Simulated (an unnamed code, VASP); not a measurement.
## Cross-check of KZnF3 between VASP and the unnamed code

One calculation is typed for both programs; each brings its own data sets. How far apart do they land? The cell is taken from a series of runs on this material, whose earlier steps may have relaxed, scaled, displaced or heated it; both programs get it as it stands.

Main program and level: unnamed code; plane waves, with VASP 6.6.1 beside it; PBEsol.

### 1. Starting point

The structure is cubic, space group Pm-3m (No. 221). The conventional cell has a = 4.050 Å, b = 4.050 Å, c = 4.050 Å, α = 90.00°, β = 90.00°, γ = 90.00°. K has 12 F at 2.86 Å nearest. Zn has 6 F at 2.02 Å nearest. F has 2 Zn at 2.02 Å and 4 K at 2.86 Å nearest. Farther neighbours and most contacts between anions are not listed.

### 2. The unnamed code: relaxation of cell and atoms, PBEsol

The unnamed code runs on its default PAW (the set named soft_2) files.

The relaxed volume is the usual yardstick between codes: in a stiff, nearly cubic crystal its relative difference is about their pressure difference at one cell divided by the bulk modulus.

The input, input.yaml:

```yaml
crystal:
  lattice:
    - [4.05, 0.0, 0.0]
    - [0.0, 4.05, 0.0]
    - [0.0, 0.0, 4.05]
  atoms:
    - { symbol: K, position: [0.0, 0.0, 0.0] }
    - { symbol: Zn, position: [0.5, 0.5, 0.5] }
    - { symbol: F, position: [0.5, 0.5, 0.0] }
    - { symbol: F, position: [0.0, 0.5, 0.5] }
    - { symbol: F, position: [0.5, 0.0, 0.5] }
kpoints:
  mp_grid: { grid: [6, 6, 6] }
hamiltonian:
  xc: pbesol
scf:
  occupations: { method: gaussian, width: 0.02 }
output:
  forces: true
  stress: true
  eigenvalues: true
  write_density: true
  write_potential: true
  elf: true
  volumetric_format: npy
relax:
  adjacent_minimum: "off"
  f_tol: 0.005
  max_steps: 60
  cell: { stress_tol: 0.03 }
```

Command:

```console
> dft run input.yaml --threads 4 --pin off --max-ram 16384MiB --backend cpu --events-out ev --progress --plain --runs-dir out
```

Numbers of over 12 decimals in the logs are rounded to 6 here.

Log:

```text
Engine: dft, aarch64-unknown-linux-gnu
Pseudopotentials: kind: paw
Pseudopotential: K, paw, valence charge 9, recommended cutoff 420 eV (normal), K.paw
Pseudopotential: Zn, paw, valence charge 12, recommended cutoff 420 eV (normal), Zn.paw
Pseudopotential: F, paw, valence charge 7, recommended cutoff 420 eV (normal), F.paw
Functional definition: PBEsol
  exchange = pbesol_x
  correlation = pbesol_c
Crystal: 5 atoms, lattice volume = 66.430 Å³
Basis set: ecut = 420 eV, 1309 PW (Γ), exchange–correlation on 60×60×60 points (8 copies of the dense FFT grid, shifted against one another)
Bands: 26, of which v1, the nominal top of the filled ones, is band 21 counted from 1 (20 counted from 0)
Symmetry: 48 space group operations
Space group: Pm-3m (ITA 221), of the structure as read, at distance tolerance 4.1e-5 Å
k-points: 20 of 216
Non-local potential: K, projectors of the file, l = 0: 3, l = 1: 2, l = 2: 2
Non-local potential: Zn, projectors of the file, l = 0: 2, l = 1: 2, l = 2: 3, l = 3: 1
Non-local potential: F, projectors of the file, l = 0: 2, l = 1: 2, l = 2: 1
PAW form: soft (Blöchl's): semilocal exchange-correlation on the pseudo side does not see the compensation charge
PAW frozen core: K, regenerated for the run's functional, and the local potential with it (the file was generated under x = pbe(κ = 0.804, μ = 0.219515), c = pbe(β = 0.066725))
PAW frozen core: Zn, regenerated for the run's functional, and the local potential with it (the file was generated under x = pbe(κ = 0.804, μ = 0.219515), c = pbe(β = 0.066725))
PAW frozen core: F, regenerated for the run's functional, and the local potential with it (the file was generated under x = pbe(κ = 0.804, μ = 0.219515), c = pbe(β = 0.066725))
PAW one-centre angular grid: K, 110 points (default); XC on 64 Gauss nodes
PAW one-centre angular grid: Zn, 590 points (default); XC on 64 Gauss nodes
PAW one-centre angular grid: F, 110 points (default); XC on 64 Gauss nodes
Initial density: superposition of atomic densities (neutral atoms: chi_scale 0, normalization atom), corrected by the library's trained network
Initial wavefunctions: pseudopotential atomic-orbital guess
Functional: x = pbesol(κ = 0.804, μ = 0.123457), c = pbesol(β = 0.046)
SCF iter   1: F=—  HF=-7202.679444 eV  |F-HF|=—  |Δ(HF+E_count)|=         —  Δρ=1.47e-2  dr2=9.04e-2  ethr=1.77e-3  ⟨swp⟩=6.2  Hψ=2521  notcnv=0
preconditioner: auto → Resta (q_TF=auto, 2.528 Å⁻¹)  ε∞=4.0  [insulator: Δε(μ)=3.578 eV  Ē_g=17.034 eV  σ=0.020 eV  W_gap=1.00  n_scr=18 (ndim 8)  ℏωp=29.5 eV  f_vac=0.047  D(μ)=0.00/eV (n_scr^D=0)  ε∞_Penn≈4.0]
SCF iter   2: F=—  HF=-7202.652453 eV  |F-HF|=—  |Δ(HF+E_count)|=   2.70e-2  Δρ=2.51e-3  dr2=1.62e-3  ethr=2.15e-4  ⟨swp⟩=2.0  Hψ=1126  notcnv=0  defer=19
SCF iter   3: F=—  HF=-7202.652338 eV  |F-HF|=—  |Δ(HF+E_count)|=   1.15e-4  Δρ=1.09e-3  dr2=5.08e-4  ethr=3.85e-6  ⟨swp⟩=2.5  Hψ=888  notcnv=0  defer=20
SCF iter   4: F=—  HF=-7202.652419 eV  |F-HF|=—  |Δ(HF+E_count)|=   8.12e-5  Δρ=4.33e-4  dr2=7.55e-5  ethr=1.21e-6  ⟨swp⟩=2.4  Hψ=928  notcnv=0  defer=20
SCF iter   5: F=—  HF=-7202.652430 eV  |F-HF|=—  |Δ(HF+E_count)|=   1.09e-5  Δρ=1.03e-4  dr2=5.72e-6  ethr=1.80e-7  ⟨swp⟩=2.0  Hψ=764  notcnv=0  defer=20
SCF iter   6: F=—  HF=-7202.652438 eV  |F-HF|=—  |Δ(HF+E_count)|=   7.53e-6  Δρ=2.81e-5  dr2=6.58e-7  ethr=1.36e-8  ⟨swp⟩=2.0  Hψ=817  notcnv=0  defer=20
SCF iter   7: F=-7202.652439 eV  HF=-7202.652439 eV  |F-HF|=1.08e-8  |Δ(HF+E_count)|=   8.24e-7  Δρ=5.08e-6  dr2=3.00e-8  ethr=2.38e-10  ⟨swp⟩=10.8  Hψ=3579  notcnv=0
SCF 1 converged in 7 iterations: F = -7202.652439 eV  dr2 = 3.00e-8
  greatest PAW one-centre occupation: 0.994 electrons in one spin orbital (limit 2), on the Zn atom at site 1 (counted from 0), in its partial waves of l = 2
relax step   1: F+E_penalty+E_count = -7202.65243858 eV  Δ(F+E_penalty+E_count) = +0.000e0 eV  max|allowed force component| = 1.287e-28 eV/Å  Δτ_max = 0.0000 Å  P = +0.142 GPa  Ω = 66.430 Å³  (7 SCF iters, dr2 threshold 1.00e-7 eV, accepted)
[...]
relax step   2: F+E_penalty+E_count = -7202.65220691 eV  Δ(F+E_penalty+E_count) = +2.317e-4 eV  max|allowed force component| = 3.418e-30 eV/Å  Δτ_max = 0.0000 Å  P = +0.056 GPa  Ω = 66.495 Å³  energy of the carried Pulay correction = -2.714e-4 eV  (4 SCF iters, dr2 threshold 5.01e-8 eV, accepted)
[...]
relax step   3: F+E_penalty+E_count = -7202.65203762 eV  Δ(F+E_penalty+E_count) = +1.693e-4 eV  max|allowed force component| = 7.994e-29 eV/Å  Δτ_max = 0.0000 Å  P = +0.000 GPa  Ω = 66.537 Å³  energy of the carried Pulay correction = -4.480e-4 eV  (5 SCF iters, dr2 threshold 7.77e-9 eV, accepted)
[...]
relax step   4: F+E_penalty+E_count = -7202.65306209 eV  Δ(F+E_penalty+E_count) = -1.024e-3 eV  max|allowed force component| = 3.219e-29 eV/Å  Δτ_max = 0.0000 Å  P = +0.013 GPa  Ω = 66.537 Å³  stress off target by 1.26e-2 GPa  SCF on the basis re-selected at this cell (its energy is not comparable with the rows above)  (6 SCF iters)
basis re-selected at this cell: Δ(F+E_penalty+E_count) = -1.024e-3 eV, ΔP = +0.012 GPa vs the last step (what re-selecting the basis moved, of the pressure what is left beyond the Pulay correction that the steps carried, after the strain that the cell walked since its last selection, with what the two solves' SCF thresholds leave and, on support functions, any second-order correction that the steps lacked; it is no m [...]
SCF converged after 6 iterations
Free energy (F): -7202.653062 eV
Harris-Foulkes:  -7202.653062 eV  (|F-HF|=4.55e-12)
Internal energy: -7202.653062 eV  (E = F + TS)
E sigma→0 (E₀):  -7202.653062 eV
Fermi energy:    5.921906 eV
--- Per-component energies (eV) ---
  E_band       = -153.930915
  E_kinetic    = 1003.881745
  E_local      = -4053.232715  (includes V_loc(G=0)·N_el)
  E_nonlocal   = 860.758131
  E_hartree    = 1595.985616
  E_xc         = -503.779242
  E_vxc        = -518.996198  (∫ρ·V_xc dr)
  E_paw        = -3142.747515  (= ΣΔE_a)
  E_vpaw       = -638.318767  (= ΣTr[D̂ρ^β])
  E_aug_tail   = 0.005705  (compensation charges beyond the density's cutoff)
  E_ewald      = -2964.557356
  E_core_change = 1.032568  (= ΣΔE_core)
  E_smearing   = -0.000000  (= −TS)
  E_closure    = -0.000000  (closes the sum)
  Σ components = -7202.653062   (vs F -7202.653062, Δ=0.00e0)
--- Forces (eV/Å), atoms counted from 1 ---
  atom   1  K      0.00000000    -0.00000000    -0.00000000
  atom   2  Zn     0.00000000     0.00000000     0.00000000
  atom   3  F      0.00000000    -0.00000000     0.00000000
  atom   4  F      0.00000000     0.00000000     0.00000000
  atom   5  F     -0.00000000    -0.00000000     0.00000000
  max |Σ_I F_I| component: 7.68e-29 eV/Å
--- Stress (GPa, compression-positive) ---
        0.012635      -0.000000      -0.000000
       -0.000000       0.012635       0.000000
       -0.000000       0.000000       0.012635
  P = ⅓ Tr σ = 0.0126 GPa (0.126 kbar)
--- Band table (eV; the first three rows and the last of 20) ---
  k-point 0: bands = [... 17 lower, 2.0452, 2.2522, 2.2522, 2.2522, 7.7760, 12.7135, 12.7135, 13.3663, ... 1 higher]
  k-point 1: bands = [... 17 lower, 2.0772, 2.2285, 2.2684, 2.2684, 8.3199, 12.9034, 12.9394, 13.6509, ... 1 higher]
  k-point 2: bands = [... 17 lower, 2.0868, 2.3432, 2.3432, 2.3589, 9.6031, 12.7780, 13.4174, 14.7670, ... 1 higher]
  k-point 19: bands = [... 17 lower, 2.6288, 2.6288, 4.0677, 4.0677, 12.4082, 12.4082, 12.4082, 14.2331, ... 1 higher]
--- Relaxed structure (3 steps of the walk, 3 accepted, 1 SCFs on fresh bases) ---
  F+E_penalty+E_count = -7202.65306209 eV   max|allowed force component| = 3.219e-29 eV/Å   (the final SCF, on the basis selected at the relaxed cell)
  cell:  # Å, volume = 66.5369 Å³
    - [4.052168, 0, 0]
    - [0, 4.052168, 0]
    - [0, 0, 4.052168]
  atoms:
    - { symbol: K, position: [0, 0, 0] }
    - { symbol: Zn, position: [0.500000, 0.500000, 0.500000] }
    - { symbol: F, position: [0.500000, 0.500000, 0] }
    - { symbol: F, position: [0, 0.500000, 0.500000] }
    - { symbol: F, position: [0.500000, 0, 0.500000] }
```

Elapsed: 2.5 s, on 4 threads of Arm Neoverse V2, shared host; peak memory 0.38 GiB.

Reading the cycles: dr2 is the Hartree energy of the density residual (eV), the measure of convergence; HF is the Harris–Foulkes estimate of the energy, which meets the free energy F at convergence.

### 3. VASP: relaxation of cell and atoms, PBEsol

The same cell, functional, mesh and smearing now go to VASP, with its own data sets.

Lines of VASP's logs that name or quote its potential files are left out.

The input, INCAR:

```
SYSTEM = KZnF3
PREC = Accurate
ENCUT = 600
EDIFF = 1E-07
NELM = 120
ISMEAR = 0
SIGMA = 0.02
LREAL = .FALSE.
ALGO = Normal
GGA = PS
NBANDS = 27
LORBIT = 11
LWAVE = .FALSE.
LCHARG = .FALSE.
ISIF = 3
IBRION = 2
NSW = 80
EDIFFG = -0.005
LASPH = .TRUE.
GGA_COMPAT = .FALSE.
NELMIN = 4
EFERMI = MIDGAP
KPAR = 2
```

The input, POSCAR:

```
KZnF3
1.0
    4.0500000000      0.0000000000      0.0000000000
    0.0000000000      4.0500000000      0.0000000000
    0.0000000000      0.0000000000      4.0500000000
K Zn F
1 1 3
Direct
    0.0000000000      0.0000000000      0.0000000000
    0.5000000000      0.5000000000      0.5000000000
    0.5000000000      0.5000000000      0.0000000000
    0.0000000000      0.5000000000      0.5000000000
    0.5000000000      0.0000000000      0.5000000000
```

The input, KPOINTS:

```
Automatic mesh
0
Gamma
6 6 6
0 0 0
```

PAW data sets: K_sv, Zn and F (PBE family, release 64).

Command:

```console
> mpirun -np 2 vasp_std
```

Log:

```text
[banner, memory and clock lines left out]
running    2 mpi-ranks, on    1 nodes
 distrk:  each k-point on    1 cores,    2 groups
 distr:  one band on    1 cores,    1 groups

 POSCAR found type information on POSCAR K ZnF
 POSCAR found :  3 types and       5 ions
|                                                                             |
|               ----> ADVICE to this user running VASP <----                  |
|                                                                             |
|     You enforced a specific xc type in the INCAR file but a different       |
|     [... a line on the potential file left out ...]
|     I HOPE YOU KNOW WHAT YOU ARE DOING!                                     |
|                                                                             |

 LDA part: xc-table for (Slater+PW92), standard interpolation
 POSCAR, INCAR and KPOINTS ok, starting setup
 FFT: planning ... GRIDC
 FFT: planning ... GRID_SOFT
 FFT: planning ... GRID
 WAVECAR not read
 entering main loop
       N       E                     dE             d eps       ncg     rms          rms(c)
DAV:   1     0.465671514563E+03    0.46567E+03   -0.24401E+04  1088   0.207E+03
DAV:   2     0.189318495679E+02   -0.44674E+03   -0.42939E+03  1222   0.492E+02
DAV:   3    -0.222101686653E+02   -0.41142E+02   -0.40896E+02  1286   0.156E+02
DAV:   4    -0.232082077816E+02   -0.99804E+00   -0.99529E+00  1717   0.222E+01
DAV:   5    -0.232240019204E+02   -0.15794E-01   -0.15781E-01  1351   0.242E+00    0.107E+01
DAV:   6    -0.213291801441E+02    0.18948E+01   -0.57272E+00  1543   0.366E+01    0.702E+00
DAV:   7    -0.213761706932E+02   -0.46991E-01   -0.13548E+00  1188   0.756E+00    0.453E+00
DAV:   8    -0.213898685521E+02   -0.13698E-01   -0.57540E-01  1475   0.156E+01    0.167E+00
DAV:   9    -0.213507977620E+02    0.39071E-01   -0.93485E-02  1621   0.905E+00    0.670E-01
DAV:  10    -0.213463596442E+02    0.44381E-02   -0.88570E-02  1575   0.706E+00    0.295E-01
DAV:  11    -0.213461631295E+02    0.19651E-03   -0.13334E-02  1415   0.129E+00    0.138E-01
DAV:  12    -0.213463422366E+02   -0.17911E-03   -0.50824E-04  1317   0.290E-01    0.148E-01
DAV:  13    -0.213460122428E+02    0.32999E-03   -0.16903E-03  1687   0.127E+00    0.164E-02
DAV:  14    -0.213460318766E+02   -0.19634E-04   -0.23217E-04  1414   0.173E-01    0.816E-03
DAV:  15    -0.213460318923E+02   -0.15697E-07   -0.78669E-06  1602   0.267E-02    0.441E-03
DAV:  16    -0.213460316461E+02    0.24619E-06   -0.27807E-06  1262   0.121E-02    0.185E-03
DAV:  17    -0.213460315739E+02    0.72198E-07   -0.29398E-07  1033   0.481E-03
   1 F= -.21346032E+02 E0= -.21346032E+02  d E =-.213460E+02
 curvature:   0.00 expect dE= 0.000E+00 dE for cont linesearch  0.000E+00
 trial: gam= 0.00000 g(F)=  0.000E+00 g(S)=  0.886E-03 ort = 0.000E+00 (trialstep = 0.100E+01)
 search vector abs. value=  0.886E-03
 bond charge predicted
       N       E                     dE             d eps       ncg     rms          rms(c)
DAV:   1    -0.213575439530E+02   -0.11512E-01   -0.20372E-01  1253   0.589E+00    0.810E-01
DAV:   2    -0.213475526934E+02    0.99913E-02   -0.39669E-02  1233   0.212E+00    0.230E-01
DAV:   3    -0.213466836658E+02    0.86903E-03   -0.13403E-03  1339   0.982E-01    0.136E-01
DAV:   4    -0.213465002255E+02    0.18344E-03   -0.65308E-04  1764   0.283E-01    0.776E-02
DAV:   5    -0.213464884419E+02    0.11784E-04   -0.66833E-05  1625   0.906E-02    0.180E-02
DAV:   6    -0.213464847065E+02    0.37354E-05   -0.11485E-05  1873   0.140E-01    0.428E-03
DAV:   7    -0.213464844724E+02    0.23413E-06   -0.18530E-06  1534   0.185E-02    0.253E-03
DAV:   8    -0.213464842006E+02    0.27180E-06   -0.55402E-07  1289   0.159E-02    0.123E-03
DAV:   9    -0.213464840766E+02    0.12396E-06   -0.84842E-08   681   0.727E-03    0.458E-04
DAV:  10    -0.213464840913E+02   -0.14713E-07   -0.94872E-08   672   0.292E-03
   2 F= -.21346484E+02 E0= -.21346484E+02  d E =-.452517E-03
 trial-energy change:   -0.000453  1 .order   -0.000464   -0.000886   -0.000042
 step:   1.0537(harm=  1.0491)  dis= 0.00000  next Energy=   -21.346485 (dE=-0.454E-03)
 reached required accuracy - stopping structural energy minimisation
```

Hardware: 2 MPI ranks of Intel Xeon Platinum 8488C (Sapphire Rapids), shared host.

[end of part 1 of 2]

[Lines on the potential files, build, host, timing and source positions are cut from VASP's logs without a mark.]

[Logs are printed without paths, hosts, clocks, repeated set-up lines and the standing remarks that a program may print on its own settings, such as how far it seeks lower states.]

[Hosts, paths, dates, database ids (printed as entryN), source tags and the programs' standing remarks are cut or masked in the printed files.]

[VASP runs that did not converge can be left out without a line of their own.]
